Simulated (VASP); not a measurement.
# GdSi3Ir (I4mm) in VASP: single point with PBEsol

Aim: the single point of GdSi3Ir with PBEsol.

Everything below comes from runs of VASP 6.6.1. Logs are shortened: lines on timing, memory, paths and dates and some standing lists are left out, and cuts for length are marked.

## (1) The cell of the first run

Symmetry: I4mm, No. 107, tetragonal system. The conventional cell has a = 4.163 Å, b = 4.163 Å, c = 9.765 Å, α = 90.00°, β = 90.00°, γ = 90.00°. Gd (site symmetry 4mm) has 13 Si at 3.05 to 4.08 Å and 5 Ir at 3.31 to 3.37 Å and 4 Gd at 4.16 Å within 4.2 Å. Within 3.1 Å of Ir (site symmetry 4mm) lie 5 Si at 2.32 to 2.35 Å. Within 3.1 Å of Si (site symmetry 4mm) lie 1 Ir at 2.32 Å and 4 Si at 2.55 Å and 4 Gd at 3.05 Å. Si (site symmetry 2mm) has 2 Ir at 2.35 Å and 6 Si at 2.55 to 2.94 Å and 2 Gd at 3.08 Å within 3.1 Å.

## (2) Single point, PBEsol, collinear spin, ferromagnetic start

INCAR

```
SYSTEM = GdSi3Ir
ALGO = Normal
EDIFF = 1E-6
ENCUT = 520
GGA = PS
ISIF = 2
ISMEAR = 0
ISPIN = 2
KPAR = 4
LASPH = .TRUE.
LCHARG = .FALSE.
LMAXMIX = 6
LORBIT = 11
LREAL = Auto
LWAVE = .FALSE.
MAGMOM = 7.57 7.57 7.57 7.57 0 0 0 0 0 0 0 0 0 0 0 0 0 0 0 0
NBANDS = 98
NELM = 150
PREC = Accurate
SIGMA = 0.05
```

KPOINTS

```
Automatic mesh
0
Gamma
  4 4 2
  0.5 0.5 0.5
```

POSCAR

```
GdSi3Ir
1.0
    4.1634515030     -4.1634515030      0.0000000000
   -4.1634515030     -4.1634515030      0.0000000000
    0.0000000000      0.0000000000     -9.7651185311
Gd Ir Si
4 4 12
Direct
    0.0000000000      0.0000000000      0.9982910080
    0.5000000000      0.0000000000      0.4982910080
    0.5000000000      0.5000000000      0.9982910080
    0.0000000000      0.5000000000      0.4982910080
    0.0000000000      0.0000000000      0.6534449164
    0.5000000000      0.0000000000      0.1534449164
    0.5000000000      0.5000000000      0.6534449164
    0.0000000000      0.5000000000      0.1534449164
    0.0000000000      0.5000000000      0.9157853628
    0.5000000000      0.5000000000      0.4157853628
    0.5000000000      1.0000000000      0.9157853628
    0.0000000000      1.0000000000      0.4157853628
    0.2500000000      0.2500000000      0.2654768564
    0.7500000000      0.2500000000      0.7654768564
    0.7500000000      0.7500000000      0.2654768564
    0.2500000000      0.7500000000      0.7654768564
    0.7500000000      0.2500000000      0.2654768564
    0.2500000000      0.2500000000      0.7654768564
    0.2500000000      0.7500000000      0.2654768564
    0.7500000000      0.7500000000      0.7654768564
```

Potentials or basis: VASP PAW PBE potentials, release 64 (Gd, Ir, Si).

Started as:

```console
$ cat potpaw_PBE.64/Gd/POTCAR potpaw_PBE.64/Ir/POTCAR potpaw_PBE.64/Si/POTCAR > POTCAR
$ mpirun -np 4 vasp_std > vasp.out
```

OUTCAR:

```text
SYSTEM = GdSi3Ir
   EDIFF = 1E-6
   ENCUT = 520
   GGA = PS
   ISIF = 2
   ISMEAR = 0
   ISPIN = 2
   LASPH = .TRUE.
   LORBIT = 11
   LREAL = Auto
   NELM = 150
   PREC = Accurate

 ion  position               nearest neighbor table
   1  0.000  0.000  0.998-   9 3.05  11 3.05   9 3.05  11 3.05  18 3.08  20 3.08  14 3.08  16 3.08
                             8 3.31   6 3.31   6 3.31   8 3.31  17 3.34  15 3.34  19 3.34  13 3.34
   2  0.500  0.000  0.498-  10 3.05  12 3.05  10 3.05  12 3.05  17 3.08  19 3.08  13 3.08  15 3.08
                             7 3.31   5 3.31   5 3.31   7 3.31  14 3.34  18 3.34  16 3.34  20 3.34
   3  0.500  0.500  0.998-   9 3.05  11 3.05  11 3.05   9 3.05  18 3.08  20 3.08  14 3.08  16 3.08
                             6 3.31   6 3.31   8 3.31   8 3.31  17 3.34  15 3.34  19 3.34  13 3.34
   4  0.000  0.500  0.498-  10 3.05  12 3.05  12 3.05  10 3.05  17 3.08  19 3.08  13 3.08  15 3.08
                             5 3.31   5 3.31   7 3.31   7 3.31  14 3.34  18 3.34  16 3.34  20 3.34
   5  0.000  0.000  0.653-  12 2.32  14 2.35  16 2.35  18 2.35  20 2.35   4 3.31   2 3.31   4 3.31
                             2 3.31   1 3.37
   6  0.500  0.000  0.153-  11 2.32  13 2.35  15 2.35  17 2.35  19 2.35   3 3.31   1 3.31   3 3.31
                             1 3.31   2 3.37
   7  0.500  0.500  0.653-  10 2.32  14 2.35  16 2.35  18 2.35  20 2.35   4 3.31   2 3.31   2 3.31
                             4 3.31   3 3.37
   8  0.000  0.500  0.153-   9 2.32  13 2.35  15 2.35  17 2.35  19 2.35   3 3.31   1 3.31   1 3.31
                             3 3.31   4 3.37
   9  0.000  0.500  0.916-   8 2.32  14 2.55  16 2.55  18 2.55  20 2.55   3 3.05   1 3.05   1 3.05
[... 9 lines left out ...]
  14  0.750  0.250  0.765-   5 2.35   7 2.35   9 2.55  11 2.55  18 2.94  20 2.94  20 2.94  18 2.94
                             1 3.08   3 3.08   2 3.34   4 3.34
  15  0.750  0.750  0.265-   6 2.35   8 2.35  10 2.55  12 2.55  17 2.94  19 2.94  17 2.94  19 2.94
                             2 3.08   4 3.08   3 3.34   1 3.34
  16  0.250  0.750  0.765-   5 2.35   7 2.35   9 2.55  11 2.55  18 2.94  20 2.94  18 2.94  20 2.94
                             1 3.08   3 3.08   2 3.34   4 3.34
  17  0.750  0.250  0.265-   6 2.35   8 2.35  10 2.55  12 2.55  13 2.94  15 2.94  15 2.94  13 2.94
                             2 3.08   4 3.08   3 3.34   1 3.34
  18  0.250  0.250  0.765-   5 2.35   7 2.35   9 2.55  11 2.55  14 2.94  16 2.94  16 2.94  14 2.94
                             1 3.08   3 3.08   2 3.34   4 3.34
  19  0.250  0.750  0.265-   6 2.35   8 2.35  10 2.55  12 2.55  13 2.94  15 2.94  13 2.94  15 2.94
                             2 3.08   4 3.08   3 3.34   1 3.34
  20  0.750  0.750  0.765-   5 2.35   7 2.35   9 2.55  11 2.55  14 2.94  16 2.94  14 2.94  16 2.94
                             1 3.08   3 3.08   2 3.34   4 3.34

  LATTYP: Found a simple tetragonal cell.
 ALAT       =     5.8880095818
 C/A-ratio  =     1.6584753125

  Lattice vectors:

 A1 = (   4.1634515030,  -4.1634515030,   0.0000000000)
 A2 = (  -4.1634515030,  -4.1634515030,   0.0000000000)
 A3 = (   0.0000000000,   0.0000000000,  -9.7651185311)

Analysis of symmetry for initial positions (statically):
=====================================================================
 Subroutine PRICEL returns following result:

  LATTYP: Found a body centered tetragonal cell.
 ALAT       =     4.1634515030
 C/A-ratio  =     2.3454382798
[... 12 lines left out ...]
 Subroutine GETGRP returns: Found  8 space group operations
 (whereof  8 operations were pure point group operations)
 out of a pool of 16 trial point group operations.

The static configuration has the point symmetry C_4v.

Analysis of symmetry for dynamics (positions and initial velocities):
=====================================================================
 Subroutine PRICEL returns following result:

  LATTYP: Found a body centered tetragonal cell.
 ALAT       =     4.1634515030
 C/A-ratio  =     2.3454382798
[... 12 lines left out ...]
 Subroutine GETGRP returns: Found  8 space group operations
 (whereof  8 operations were pure point group operations)
 out of a pool of 16 trial point group operations.

The dynamic configuration has the point symmetry C_4v.

Analysis of structural, dynamic, and magnetic symmetry:
=====================================================================
 Subroutine PRICEL returns following result:

  LATTYP: Found a body centered tetragonal cell.
 ALAT       =     4.1634515030
 C/A-ratio  =     2.3454382798
[... 12 lines left out ...]
 Subroutine GETGRP returns: Found  8 space group operations
 (whereof  8 operations were pure point group operations)
[... 81 lines left out ...]
   LNONCOLLINEAR =      F non collinear calculations
   LSORBIT =      F    spin-orbit coupling
   LASPH  =      T    aspherical Exc in radial PAW
   ENCUT  =  520.0 eV  38.22 Ry    6.18 a.u.  10.95 10.95 18.16*2*pi/ulx,y,z
   NELM   =    150;   NELMIN=  2; NELMDL= -5     # of ELM steps
   EDIFF  = 0.1E-05   stopping-criterion for ELM
   LREAL  =      T    real-space projection
   EDIFFG = 0.1E-04   stopping-criterion for IOM
   NSW    =      0    number of steps for IOM
   IBRION =     -1    ionic relax: 0-MD 1-quasi-New 2-CG
   NFREE  =      0    steps in history (QN), initial steepest desc. (CG)
   ISIF   =      2    stress and relaxation
   ISYM   =      2    0-nonsym 1-usesym 2-fastsym
   POTIM  = 0.5000    time-step for ionic-motion
   TEBEG  =    0.0;   TEEND  =   0.0 temperature during run
   PSTRESS=    0.0 pullay stress
   NELECT =     156.0000    total number of electrons
   NUPDOWN=      -1.0000    fix difference up-down
   EMIN   =  10.00;   EMAX   =-10.00  energy-range for DOS
   EFERMI =   0.00;   METHOD = LEGACY
   ISMEAR =     0;   SIGMA  =   0.05  broadening in eV -4-tet -1-fermi 0-gaus
   EFERMI_NEDOS =   21; number of points for ismear=-14 and -15
   IALGO  =     38    algorithm
   IMIX   =      4    mixing-type and parameters
     AMIX     =   0.40;   BMIX     =  1.00
     AMIX_MAG =   1.60;   BMIX_MAG =  1.00
  volume/ion in A,a.u.               =      16.93       114.23
  Fermi-wavevector in a.u.,A,eV,Ry     =   1.264479  2.389518 21.754442  1.598906
  Thomas-Fermi vector in A             =   2.397782
   LORBIT       =     11    0 simple, 1 ext, 2 COOP (PROOUT), +10 PAW based schemes
   GGA     = PS    functional components
   LHFCALC =     F    Hartree Fock is set to
   AEXX    =    0.0000 exact exchange contribution
   IVDW    =     0    specifies the selected vdW correction
   LEPSILON=     F    determine dielectric tensor
   LRPA    =     F    only Hartree local field effects (RPA)
 spin polarized calculation
 Gauss-broadening in eV      SIGMA  =   0.05
  energy-cutoff  :      520.00
  volume of cell :      338.54
 maximum number of plane-waves:      9137
 NGX is ok and might be reduce to    48
   NGX = 21   NGY = 21   NGZ = 37

 number of electron     156.0000007 magnetization      27.4117601

 Free energy of the ion-electron system (eV)
  ---------------------------------------------------
  ext. energy  EPLUGINS =         0.00000000
  ---------------------------------------------------
  free energy    TOTEN  =      -173.98960947 eV

  energy without entropy =     -173.97735136  energy(sigma->0) =     -173.98348042

 E-fermi :   7.9545     XC(G=0): -11.5914

 val. band max:        7.9308153268   @ k =   0.3750   0.1250   0.2500
 cond. band min:       7.9727818843   @ k =   0.3750   0.3750   0.2500
 fundamental gap:      0.0419665575
 Fermi energy:         7.9544992195

 spin component 1

 k-point     1 :       0.1250    0.1250    0.2500
  band No.  band energies     occupation
      1     -36.9991      1.00000
      2     -36.9990      1.00000
      3     -36.9935      1.00000
      4     -36.9935      1.00000
      5     -14.5540      1.00000
      6     -14.5373      1.00000
[... 268 lines left out ...]
     89       6.8417      1.00000
     90       7.1132      1.00000
 Fermi energy:         7.9544992195

 spin component 2

 k-point     1 :       0.1250    0.1250    0.2500
  band No.  band energies     occupation
      1     -33.9248      1.00000
      2     -33.9245      1.00000
      3     -33.9168      1.00000
      4     -33.9168      1.00000
      5     -12.4228      1.00000
      6     -12.3912      1.00000
[... 268 lines left out ...]
     89       8.8610      0.00000
     90       8.8610      0.00000
 [bands above 90 left out]

------------------------ aborting loop because EDIFF is reached ----------------------------------------

  FORCE on cell =-STRESS in cart. coord.  units (eV):
  Direction    XX          YY          ZZ          XY          YZ          ZX
  --------------------------------------------------------------------------------------
  -------------------------------------------------------------------------------------
  Total        1.3965141      1.3965141     -0.7597942      0.0000000      0.0000000      0.0000000
  in kB        6.6090854      6.6090854     -3.5957708      0.0000000      0.0000000      0.0000000
  external PRESSURE =       3.2074666 kB  Pullay stress =       0.0000000 kB

 VOLUME and BASIS-vectors are now :
 -----------------------------------------------------------------------------
  energy-cutoff  :      520.00
  volume of cell :      338.54
      direct lattice vectors                 reciprocal lattice vectors
     4.163451503 -4.163451503  0.000000000     0.120092668 -0.120092668  0.000000000
    -4.163451503 -4.163451503  0.000000000    -0.120092668 -0.120092668  0.000000000
     0.000000000  0.000000000 -9.765118531     0.000000000  0.000000000 -0.102405311

 POSITION                                       TOTAL-FORCE (eV/Angst)
 -----------------------------------------------------------------------------------
      0.00000      0.00000     -9.74843        -0.000000      0.000000     -0.021796
      2.08173     -2.08173     -4.86587         0.000000     -0.000000     -0.021796
      0.00000     -4.16345     -9.74843         0.000000     -0.000000     -0.021796
     -2.08173     -2.08173     -4.86587        -0.000000      0.000000     -0.021796
      0.00000      0.00000     -6.38097         0.000000     -0.000000      0.141033
      2.08173     -2.08173     -1.49841        -0.000000      0.000000      0.141033
[... 12 lines left out ...]
     -2.08173     -4.16345     -2.59241         0.000000      0.000000     -0.080011
      0.00000     -6.24518     -7.47497        -0.000000     -0.000000     -0.080011
 -----------------------------------------------------------------------------------
    total drift:                               -0.000000     -0.000000      0.044119

  FREE ENERGIE OF THE ION-ELECTRON SYSTEM (eV)
  ---------------------------------------------------
  free  energy   TOTEN  =      -173.9896094740 eV

  energy  without entropy=     -173.9773513633  energy(sigma->0) =     -173.98348042

 total charge

# of ion       s       p       d       f       tot
--------------------------------------------------
    1        2.017   5.588   0.537   7.050  15.194
    2        2.017   5.588   0.537   7.050  15.194
    3        2.017   5.588   0.537   7.050  15.194
    4        2.017   5.588   0.537   7.050  15.194
    5        0.742   0.820   7.304   0.000   8.865
    6        0.742   0.820   7.304   0.000   8.865
[... 12 lines left out ...]
   19        0.767   0.851   0.000   0.000   1.618
   20        0.767   0.851   0.000   0.000   1.618
--------------------------------------------------
tot         20.231  36.072  31.364  28.201 115.869

 magnetization (x)

# of ion       s       p       d       f       tot
--------------------------------------------------
    1       -0.004  -0.072   0.067   6.742   6.732
    2       -0.004  -0.072   0.067   6.742   6.732
    3       -0.004  -0.072   0.067   6.742   6.732
    4       -0.004  -0.072   0.067   6.742   6.732
    5       -0.004  -0.015  -0.009   0.000  -0.028
    6       -0.004  -0.015  -0.009   0.000  -0.028
[... 12 lines left out ...]
   19       -0.003  -0.011   0.000   0.000  -0.014
   20       -0.003  -0.011   0.000   0.000  -0.014
--------------------------------------------------
tot         -0.066  -0.495   0.230  26.967  26.635
```

It took 14 min on 4 MPI ranks of Intel Xeon Platinum 8259CL at 2.50GHz (Skylake/Cascade Lake), shared host; peak memory 0.74 GiB.

Results:

- Free energy: -173.9896 eV
- Pressure: 0.3 GPa
- Largest force: 0.141 eV/Å
- Net moment: 27.41 μB per cell
- Site moments: Gd +6.73; Ir -0.03; Si -0.02, -0.01 (each value once) μB
- Valence electrons inside the program's atomic spheres: Gd 15.19; Ir 8.87; Si 1.67, 1.62 (each value once)

Forces in eV/Å, atoms in the order of the input:
```
Gd   0.000  0.000 -0.022
Gd   0.000  0.000 -0.022
Gd   0.000  0.000 -0.022
Gd   0.000  0.000 -0.022
Ir   0.000  0.000  0.141
Ir   0.000  0.000  0.141
Ir   0.000  0.000  0.141
Ir   0.000  0.000  0.141
Si   0.000  0.000  0.041
Si   0.000  0.000  0.041
Si   0.000  0.000  0.041
Si   0.000  0.000  0.041
Si   0.000  0.000 -0.080
Si   0.000  0.000 -0.080
Si   0.000  0.000 -0.080
Si   0.000  0.000 -0.080
Si   0.000  0.000 -0.080
Si   0.000  0.000 -0.080
Si   0.000  0.000 -0.080
Si   0.000  0.000 -0.080
```

Levels at points of the mesh, in eV from the Fermi level:
Spin up:
| k point | band 90 | band 91 | band 92 | band 93 | band 94 |
| --- | --- | --- | --- | --- | --- |
| (0.12, 0.12, 0.25) | -0.35 | -0.18 | 0.08 | 0.26 | 0.76 |
Spin down:
```tsv
k point	band 62	band 63	band 64	band 65	band 66	band 67
(0.12, 0.12, 0.25)	-0.44	-0.31	-0.08	0.39	0.60	0.61
```

Caveat: the PAW data sets were made with another functional, which shifts forces and pressure a little; spin-orbit coupling is left out, which moves the levels of the heavy elements; semilocal functionals describe open f shells poorly, which spoils levels, moments and volumes. The state reached can hang on the start; a lower one may exist.
